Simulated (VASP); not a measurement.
# Si (I4_1/amd) in VASP: further runs, part 2 of 2

VASP 6.6.1.

### 4 Single point, r2SCAN (strain +0.050 along x and y, -0.050 along z)

File POSCAR:

```
Si
1.0
   -2.5212610577      2.5212610577      1.2562530094
    2.5212610577     -2.5212610577      1.2562530094
    2.5212610577      2.5212610577     -1.2562530094
Si
2
Direct
    0.2500000000      0.7500000000      0.5000000000
    0.5000000000      0.5000000000      0.0000000000
```

File INCAR.step1:

```
SYSTEM = Si
PREC = Accurate
ENCUT = 520
ISMEAR = 0
SIGMA = 0.15
LREAL = .FALSE.
LASPH = .TRUE.
NELM = 80
NBANDS = 11
GGA = PE
ALGO = Normal
EDIFF = 1E-4
LWAVE = .TRUE.
LCHARG = .FALSE.
```

File INCAR.step2:

```
SYSTEM = Si
PREC = Accurate
ENCUT = 520
EDIFF = 1E-6
ISMEAR = 0
SIGMA = 0.15
LREAL = .FALSE.
LASPH = .TRUE.
NELM = 80
ALGO = Normal
ISIF = 2
LWAVE = .FALSE.
LCHARG = .FALSE.
METAGGA = R2SCAN
LMIXTAU = .TRUE.
NBANDS = 11
ISTART = 1
```

File KPOINTS:

```
regular mesh
0
G
  26 26 26
  0 0 0
```

Potentials or basis: VASP PAW PBE potentials, release 64 (Si).

On the command line:

```
> cat potpaw_PBE.64/Si/POTCAR > POTCAR
> cp INCAR.step1 INCAR
> mpirun -np 1 vasp_std > vasp.out
> cp INCAR.step2 INCAR
> mpirun -np 1 vasp_std > vasp.out
```

OUTCAR:

```text
SYSTEM = Si
   PREC = Accurate
   ENCUT = 520
   EDIFF = 1E-6
   ISMEAR = 0
   LREAL = .FALSE.
   LASPH = .TRUE.
   NELM = 80
   ISIF = 2
   METAGGA = R2SCAN
   ISTART = 1

 ion  position               nearest neighbor table
   1  0.250  0.750  0.500-   2 2.60   2 2.60   2 2.60   2 2.60   2 3.15   2 3.15   2 3.15   2 3.15

   2  0.500  0.500  0.000-   1 2.60   1 2.60   1 2.60   1 2.60   1 3.15   1 3.15   1 3.15   1 3.15

  LATTYP: Found a body centered tetragonal cell.
 ALAT       =     5.0425221154
 C/A-ratio  =     0.4982637580

  Lattice vectors:

 A1 = (  -2.5212610577,   2.5212610577,   1.2562530094)
 A2 = (   2.5212610577,  -2.5212610577,   1.2562530094)
 A3 = (   2.5212610577,   2.5212610577,  -1.2562530094)

Analysis of symmetry for initial positions (statically):
=====================================================================
 Subroutine PRICEL returns:
 Original cell was already a primitive cell.

 Routine SETGRP: Setting up the symmetry group for a
 body centered tetragonal supercell.

 Subroutine GETGRP returns: Found 16 space group operations
 (whereof  8 operations were pure point group operations)
 out of a pool of 16 trial point group operations.

The static configuration has the point symmetry D_2d.
[... 167 lines left out ...]
 fundamental gap:      0.0072580421
 Fermi energy:         8.5276130996

 k-point     1 :       0.0000    0.0000    0.0000
  band No.  band energies     occupation
      1      -5.5351      2.00000
      2       4.8503      2.00000
      3       5.3945      2.00000
      4       5.3945      2.00000
      5      10.3758      0.00000
      6      16.3415      0.00000
      7      16.4537      0.00000
      8      16.4538      0.00000
      9      18.6184      0.00000
     10      20.4189      0.00000
     11      20.9118      0.00000
[... 309 lines left out ...]
 k-point    24 :       0.3846    0.0385    0.0000
  band No.  band energies     occupation
      1      -0.3808      2.00000
      2       4.4632      2.00000
      3       5.4707      2.00000
      4       7.1984      2.00000
      5       7.9642      2.00000
      6      10.9638      0.00000
      7      13.1761      0.00000
      8      13.9112      0.00000
      9      15.3775      0.00000
     10      18.2265      0.00000
     11      21.0427      0.00000

 [... further k-points ...]
[... 5 lines left out ...]
  --------------------------------------------------------------------------------------
  -------------------------------------------------------------------------------------
  Total       -1.5867121     -1.5867121      0.6124566      0.0000000     -0.0000000      0.0000000
  in kB      -79.5858742    -79.5858742     30.7194317      0.0000000     -0.0000000      0.0000000
  external PRESSURE =     -42.8174389 kB  Pullay stress =       0.0000000 kB

 VOLUME and BASIS-vectors are now :
 -----------------------------------------------------------------------------
  energy-cutoff  :      520.00
  volume of cell :       31.94
      direct lattice vectors                 reciprocal lattice vectors
    -2.521261058  2.521261058  1.256253009     0.000000000  0.198313458  0.398008997
     2.521261058 -2.521261058  1.256253009     0.198313458  0.000000000  0.398008997
     2.521261058  2.521261058 -1.256253009     0.198313458  0.198313458  0.000000000

 POSITION                                       TOTAL-FORCE (eV/Angst)
 -----------------------------------------------------------------------------------
      2.52126      0.00000      0.62813         0.000000     -0.000000     -0.000000
      0.00000      0.00000      1.25625        -0.000000      0.000000      0.000000
 -----------------------------------------------------------------------------------
    total drift:                                0.000000      0.000000      0.000000

  FREE ENERGIE OF THE ION-ELECTRON SYSTEM (eV)
  ---------------------------------------------------
  free  energy   TOTEN  =       -16.5883863477 eV

  energy  without entropy=      -16.5802614967  energy(sigma->0) =      -16.58432392
```

OUTCAR.step1:

```text
SYSTEM = Si
   PREC = Accurate
   ENCUT = 520
   ISMEAR = 0
   LREAL = .FALSE.
   LASPH = .TRUE.
[... 561 lines left out ...]
      2.52126      0.00000      0.62813         0.000000      0.000000     -0.000000
      0.00000      0.00000      1.25625        -0.000000     -0.000000      0.000000
 -----------------------------------------------------------------------------------
    total drift:                                0.000000      0.000000      0.000000

  FREE ENERGIE OF THE ION-ELECTRON SYSTEM (eV)
  ---------------------------------------------------
  free  energy   TOTEN  =       -10.1839460377 eV

  energy  without entropy=      -10.1750536238  energy(sigma->0) =      -10.17949983
```

OSZICAR.step1:

```text
N       E                     dE             d eps       ncg     rms          rms(c)
DAV:   1     0.420759970392E+01    0.42076E+01   -0.32847E+03 29260   0.601E+02
DAV:   2    -0.979622406848E+01   -0.14004E+02   -0.13422E+02 38090   0.787E+01
DAV:   3    -0.101905770777E+02   -0.39435E+00   -0.39014E+00 38136   0.108E+01
DAV:   4    -0.101924116053E+02   -0.18345E-02   -0.18342E-02 35246   0.917E-01
DAV:   5    -0.101924209670E+02   -0.93617E-05   -0.93625E-05 36825   0.603E-02    0.374E+00
DAV:   6    -0.101874483733E+02    0.49726E-02   -0.29110E-03 34083   0.286E-01    0.215E+00
DAV:   7    -0.101839143624E+02    0.35340E-02   -0.65419E-03 33068   0.440E-01    0.208E-01
DAV:   8    -0.101839460377E+02   -0.31675E-04   -0.18676E-04 33127   0.967E-02
   1 F= -.10183946E+02 E0= -.10179500E+02  d E =-.889241E-02
```

Wall time 10 min (1 thread of AMD EPYC 9R45 (Zen 5), shared host); peak memory 0.43 GiB.

What came out:

```yaml
Free_energy: -16.5884 eV
Pressure: -4.3 GPa
Band_gap_on_the_k_mesh: zero (band 4 reaches 10.14 eV, above the bottom of band 5 at 4.65 eV)
```

Caveat: the cell differs from its parent crystal (strain +0.050 along x and y, -0.050 along z); the PAW data sets were made with another functional, which shifts forces and pressure a little.

### 5 Overview

```tsv
cell	gap on the mesh (eV)	pressure (GPa)
a = 3.462 Å, angles 97.6, 97.6, 137.4°, 2 atoms	none	23.8
a = 3.474 Å, angles 97.9, 97.9, 136.4°, 2 atoms	none	19.3
a = 3.780 Å, angles 96.3, 96.3, 141.2°, 2 atoms	none	-4.3
```

Alike in all rows: task single point; level r2SCAN; potentials or basis VASP PAW PBE potentials, release 64 (Si); no spin polarisation; k mesh 26 × 26 × 26; cutoff (eV) 520; smearing gaussian 0.15 eV.

Caveats: the PAW data sets were made with another functional, which shifts forces and pressure a little.

Total energies depend on the potentials used, so only differences within one code and one set of settings carry meaning.
